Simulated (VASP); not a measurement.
# B2W (P6/mmm) in VASP: a series of runs, part 2 of 2

VASP 6.6.1.

### Step 3. Relaxation of cell and atoms, PBEsol

This run uses another cell than the first one, of 8.67 Å³/atom.

File INCAR:

```
PREC     = Accurate       # precision mode
ENCUT    = 600            # plane-wave cutoff, eV
EDIFF    = 1E-6           # SCF threshold, eV
ISMEAR   = 0              # smearing method
SIGMA    = 0.1            # smearing width, eV
LREAL    = False          # projectors in reciprocal space
LASPH    = True           # aspherical terms in the spheres
NELM     = 80             # most SCF steps
ALGO     = Normal         # electronic algorithm
ISIF     = 3              # what is computed and relaxed
LWAVE    = False          # write WAVECAR
LCHARG   = False          # write CHGCAR
GGA      = PS             # functional
IBRION   = 2              # ionic algorithm
NSW      = 100            # ionic steps
EDIFFG   = -0.005         # ionic threshold
```

File KPOINTS:

```
regular mesh
0
Gamma
  18 18 12
```

File POSCAR:

```
B2W
1.0
    3.0065272337      0.0000000000      0.0000000000
   -1.5032636169      2.6037289616      0.0000000000
    0.0000000000      0.0000000000      3.3245062215
B W
2 1
Direct
    0.3333333333      0.6666666667      0.5000000000
    0.6666666667      0.3333333333      0.5000000000
    0.0000000000      0.0000000000      0.0000000000
```

Potentials or basis: VASP PAW PBE potentials, release 64 (B, W_sv).

Launch:

```bash
$ cat potpaw_PBE.64/B/POTCAR potpaw_PBE.64/W_sv/POTCAR > POTCAR
$ mpirun -np 1 vasp_std > vasp.out
```

Run time: 1.9 min. Hardware: 1 thread of AMD EPYC 9R45 (Zen 5), shared host; peak memory 0.22 GiB.

Results (log left out):

- Free energy: -28.2719 eV
- Relaxed volume: 8.70 Å³/atom
- Relaxed cell: a = 3.012 Å, b = 3.012 Å, c = 3.320 Å, α = 90.00°, β = 90.00°, γ = 120.00°
- Space group after relaxing (to 0.1 Å): P6/mmm (No. 191)
- Energy gained by relaxing: 0.1 meV/atom
- Ionic steps: 5
- Pressure after relaxing: 0.0 GPa
- Band gap on the k mesh: zero (bands 10 and 11 overlap by 3.51 eV)

The path:
```
step  energy change (eV)  largest force (eV/Å)  pressure (GPa)  volume (Å³)
   1              0.0000                0.0000            0.98        26.02
   2              0.0004                0.0000           -1.72        26.22
   3             -0.0002                0.0000           -0.10        26.10
   4             -0.0003                0.0000           -0.05        26.09
   5             -0.0003                0.0000            0.00        26.09
```

Final structure:
```
CELL_PARAMETERS angstrom
3.01225 0.00000 0.00000
-1.50613 2.60869 0.00000
0.00000 0.00000 3.31988
ATOMIC_POSITIONS crystal
B 0.33333 0.66667 0.50000
B 0.66667 0.33333 0.50000
W 0.00000 0.00000 0.00000
```

Levels at points of the mesh, in eV from the Fermi level:
```tsv
k point	band 7	band 8	band 9	band 10	band 11	band 12	band 13	band 14
(0.00, 0.00, 0.00)	-4.99	-4.99	-4.33	0.47	0.47	2.48	2.48	4.15
(0.50, 0.00, 0.00)	-6.45	-5.57	-4.85	-0.60	1.19	2.15	2.82	5.14
(0.00, 0.00, 0.50)	-2.40	-2.40	-2.23	-2.23	-2.20	-2.20	-0.70	4.48
(0.50, 0.00, 0.50)	-7.24	-6.98	-4.59	0.96	2.48	3.47	4.59	4.66
```

Caveat: the PAW data sets were made with another functional, which shifts forces and pressure a little; spin-orbit coupling is left out, which moves the levels of the heavy elements.

### Step 4. Relaxation of cell and atoms, PBEsol

This run uses another cell than the first one, of 8.68 Å³/atom.

INCAR is that of step 3.

KPOINTS is that of step 3.

File POSCAR:

```
B2W
1.0
    3.0035005406      0.0000000000      0.0000000000
   -1.5017502703      2.6011077685      0.0000000000
    0.0000000000      0.0000000000      3.3346183584
B W
2 1
Direct
    0.3333333333      0.6666666667      0.5000000000
    0.6666666667      0.3333333333      0.5000000000
    0.0000000000      0.0000000000      0.0000000000
```

Launch:

```bash
$ cat potpaw_PBE.64/B/POTCAR potpaw_PBE.64/W_sv/POTCAR > POTCAR
$ mpirun -np 1 vasp_std > vasp.out
```

It took 2.1 min on 1 thread of AMD EPYC 9R45 (Zen 5), shared host; peak memory 0.22 GiB.

It converged, with:

```
Free energy                           : -28.2719 eV
Relaxed volume                        : 8.70 Å³/atom
Relaxed cell                          : a = 3.012 Å, b = 3.012 Å, c = 3.320 Å, α = 90.00°, β = 90.00°, γ = 120.00°
Space group after relaxing (to 0.1 Å) : P6/mmm (No. 191)
Energy gained by relaxing             : 0.2 meV/atom
Ionic steps                           : 6
Pressure after relaxing               : 0.1 GPa
Band gap on the k mesh                : zero (bands 10 and 11 overlap by 3.51 eV)
```

Step by step:
| step | energy change (eV) | largest force (eV/Å) | pressure (GPa) | volume (Å³) |
| --- | --- | --- | --- | --- |
| 1 | 0.0000 | 0.0000 | 0.72 | 26.05 |
| 2 | -0.0002 | 0.0000 | -1.33 | 26.20 |
| 3 | -0.0004 | 0.0000 | -0.47 | 26.13 |
| 4 | -0.0007 | 0.0000 | -0.06 | 26.10 |
| 5 | -0.0007 | 0.0000 | 0.09 | 26.08 |
| 6 | -0.0007 | 0.0000 | 0.05 | 26.09 |

Final structure:
```yaml
crystal:
  lattice:
    - [3.01210, 0.00000, 0.00000]
    - [-1.50605, 2.60856, 0.00000]
    - [0.00000, 0.00000, 3.31994]
  atoms:
    - { symbol: B, position: [0.33333, 0.66667, 0.50000] }
    - { symbol: B, position: [0.66667, 0.33333, 0.50000] }
    - { symbol: W, position: [0.00000, 0.00000, 0.00000] }
```

Levels at points of the mesh, in eV from the Fermi level:
```tsv
k point	band 7	band 8	band 9	band 10	band 11	band 12	band 13	band 14
(0.00, 0.00, 0.00)	-4.99	-4.99	-4.33	0.47	0.47	2.48	2.48	4.16
(0.50, 0.00, 0.00)	-6.45	-5.57	-4.85	-0.60	1.19	2.15	2.82	5.14
(0.00, 0.00, 0.50)	-2.40	-2.40	-2.23	-2.23	-2.20	-2.20	-0.71	4.48
(0.50, 0.00, 0.50)	-7.24	-6.98	-4.59	0.96	2.48	3.47	4.59	4.66
```

Caveat: the PAW data sets were made with another functional, which shifts forces and pressure a little; spin-orbit coupling is left out, which moves the levels of the heavy elements.

### Step 5. Relaxation of shape and atoms at fixed volume, PBEsol (8.93 Å³/atom)

This run uses another cell than the first one, of 8.93 Å³/atom.

File INCAR:

```
SYSTEM = B2W
  PREC = Accurate
  ENCUT = 600
  EDIFF = 1E-6
  ISMEAR = 0
  SIGMA = 0.1
  LREAL = .FALSE.
  LASPH = .TRUE.
  NELM = 100
  ALGO = Normal
  ISIF = 4
  LWAVE = .FALSE.
  LCHARG = .FALSE.
  GGA = PS
  IBRION = 2
  NSW = 50
  EDIFFG = -0.01
```

File KPOINTS:

```
regular mesh
0
G
  18 18 12
  0 0 0
```

File POSCAR:

```
B2W
1.0
    3.0396623791      0.0000000000      0.0000000000
   -1.5198311895      2.6324248392      0.0000000000
    0.0000000000      0.0000000000      3.3498693152
B W
2 1
Direct
    0.3333333333      0.6666666667      0.5000000000
    0.6666666667      0.3333333333      0.5000000000
    0.0000000000      0.0000000000      0.0000000000
```

Launch:

```bash
$ cat potpaw_PBE.64/B/POTCAR potpaw_PBE.64/W_sv/POTCAR > POTCAR
$ mpirun -np 1 vasp_std > vasp.out
```

Run time: 73 s. Hardware: 1 thread of AMD EPYC 9R45 (Zen 5), shared host; peak memory 0.22 GiB.

It converged, with:

- Free energy: -28.2525 eV
- Energy gained by relaxing: 0.1 meV/atom
- Ionic steps: 3
- Pressure after relaxing: -8.7 GPa
- Band gap on the k mesh: zero (bands 10 and 11 overlap by 3.33 eV)

Step by step:
| step | energy change (eV) | largest force (eV/Å) | pressure (GPa) | volume (Å³) |
| --- | --- | --- | --- | --- |
| 1 | 0.0000 | 0.0000 | -8.72 | 26.80 |
| 2 | -0.0002 | 0.0000 | -8.71 | 26.80 |
| 3 | -0.0002 | 0.0000 | -8.65 | 26.80 |

Final structure:
```yaml
crystal:
  lattice:
    - [3.03453, 0.00000, 0.00000]
    - [-1.51726, 2.62798, 0.00000]
    - [0.00000, 0.00000, 3.36121]
  atoms:
    - { symbol: B, position: [0.33333, 0.66667, 0.50000] }
    - { symbol: B, position: [0.66667, 0.33333, 0.50000] }
    - { symbol: W, position: [0.00000, 0.00000, 0.00000] }
```

Levels at points of the mesh, in eV from the Fermi level:
```csv
k point,band 6,band 7,band 8,band 9,band 10,band 11,band 12,band 13,band 14
"(0.00, 0.00, 0.00)",-5.57,-4.79,-4.79,-4.29,0.46,0.46,2.38,2.38,4.16
"(0.50, 0.00, 0.00)",-10.59,-6.28,-5.37,-4.72,-0.57,1.20,2.11,2.74,5.04
"(0.00, 0.00, 0.50)",-10.60,-2.26,-2.26,-2.12,-2.12,-2.11,-2.11,-0.76,4.54
"(0.50, 0.00, 0.50)",-9.06,-7.03,-6.76,-4.52,0.86,2.41,3.43,4.34,4.47
```

Caveat: the PAW data sets were made with another functional, which shifts forces and pressure a little; spin-orbit coupling is left out, which moves the levels of the heavy elements.

### Step 6. Relaxation of shape and atoms at fixed volume, PBEsol (9.20 Å³/atom)

This run uses another cell than the first one, of 9.20 Å³/atom.

File INCAR:

```
PREC = Accurate
ENCUT = 600
EDIFF = 1E-6
ISMEAR = 0
SIGMA = 0.1
LREAL = F
LASPH = T
NELM = 80
ALGO = Normal
ISIF = 4
LWAVE = F
LCHARG = F
GGA = PS
IBRION = 2
NSW = 50
EDIFFG = -0.01
```

File KPOINTS:

```
Automatic mesh
0
Gamma
  18 18 12
```

File POSCAR:

```
B2W
1.0
    3.0638471940      0.0000000000      0.0000000000
   -1.5319235970      2.6533695033      0.0000000000
    0.0000000000      0.0000000000      3.3932276636
B W
2 1
Direct
    0.3333333333      0.6666666667      0.5000000000
    0.6666666667      0.3333333333      0.5000000000
    0.0000000000      0.0000000000      0.0000000000
```

Potentials or basis: VASP PAW PBE potentials, release 64 (B, W_sv).

Launch:

```bash
$ cat potpaw_PBE.64/B/POTCAR potpaw_PBE.64/W_sv/POTCAR > POTCAR
$ mpirun -np 1 vasp_std > vasp.out
```

Run time: 74 s. Hardware: 1 thread of AMD EPYC 9R45 (Zen 5), shared host; peak memory 0.22 GiB.

Results (log left out):

```
Free energy               : -28.1904 eV
Energy gained by relaxing : 0.1 meV/atom
Ionic steps               : 3
Pressure after relaxing   : -16.8 GPa
Band gap on the k mesh    : zero (bands 10 and 11 overlap by 3.19 eV)
```

Step by step:
| step | energy change (eV) | largest force (eV/Å) | pressure (GPa) | volume (Å³) |
| --- | --- | --- | --- | --- |
| 1 | 0.0000 | 0.0000 | -16.90 | 27.59 |
| 2 | -0.0002 | 0.0000 | -16.87 | 27.59 |
| 3 | -0.0003 | 0.0000 | -16.80 | 27.59 |

Final structure:
```
B W
1.0
     3.05807    0.00000    0.00000
    -1.52904    2.64837    0.00000
     0.00000    0.00000    3.40606
B W
2 1
Direct
  0.33333 0.66667 0.50000
  0.66667 0.33333 0.50000
  0.00000 0.00000 0.00000
```

Levels at points of the mesh, in eV from the Fermi level:
```csv
k point,band 6,band 7,band 8,band 9,band 10,band 11,band 12,band 13,band 14
"(0.00, 0.00, 0.00)",-5.39,-4.59,-4.59,-4.24,0.45,0.45,2.27,2.27,4.18
"(0.50, 0.00, 0.00)",-10.45,-6.11,-5.17,-4.58,-0.55,1.20,2.06,2.65,4.92
"(0.00, 0.00, 0.50)",-10.37,-2.12,-2.12,-2.01,-2.01,-2.01,-2.01,-0.81,4.60
"(0.50, 0.00, 0.50)",-8.93,-6.81,-6.53,-4.43,0.76,2.34,3.39,4.07,4.29
```

Caveat: the PAW data sets were made with another functional, which shifts forces and pressure a little; spin-orbit coupling is left out, which moves the levels of the heavy elements.

### Step 7. Summary

```csv
task,cell,k mesh,cutoff (eV),gap on the mesh (eV),pressure (GPa),relaxed volume (Å³/atom)
relaxation of cell and atoms,"relaxed from a = 3.020, b = 3.020, c = 3.050 Å, angles 90.0, 90.0, 120.0°, 3 atoms",6 × 6 × 6,500,none,0.1,8.71
relaxation of cell and atoms,"relaxed from a = 3.007, b = 3.007, c = 3.325 Å, angles 90.0, 90.0, 120.0°, 3 atoms",18 × 18 × 12,600,none,0.0,8.70
relaxation of cell and atoms,"relaxed from a = 3.004, b = 3.004, c = 3.335 Å, angles 90.0, 90.0, 120.0°, 3 atoms",18 × 18 × 12,600,none,0.1,8.70
relaxation of shape and atoms at fixed volume,"relaxed from a = 3.040, b = 3.040, c = 3.350 Å, angles 90.0, 90.0, 120.0°, 3 atoms",18 × 18 × 12,600,none,-8.7,-
relaxation of shape and atoms at fixed volume,"relaxed from a = 3.064, b = 3.064, c = 3.393 Å, angles 90.0, 90.0, 120.0°, 3 atoms",18 × 18 × 12,600,none,-16.8,-
```

Alike in all rows: level PBEsol; potentials or basis VASP PAW PBE potentials, release 64 (B, W_sv); no spin polarisation; smearing gaussian 0.1 eV.

Caveats: some runs use coarse meshes; the PAW data sets were made with another functional, which shifts forces and pressure a little; spin-orbit coupling is left out, which moves the levels of the heavy elements.

Total energies depend on the potentials used, so only differences within one code and one set of settings carry meaning.
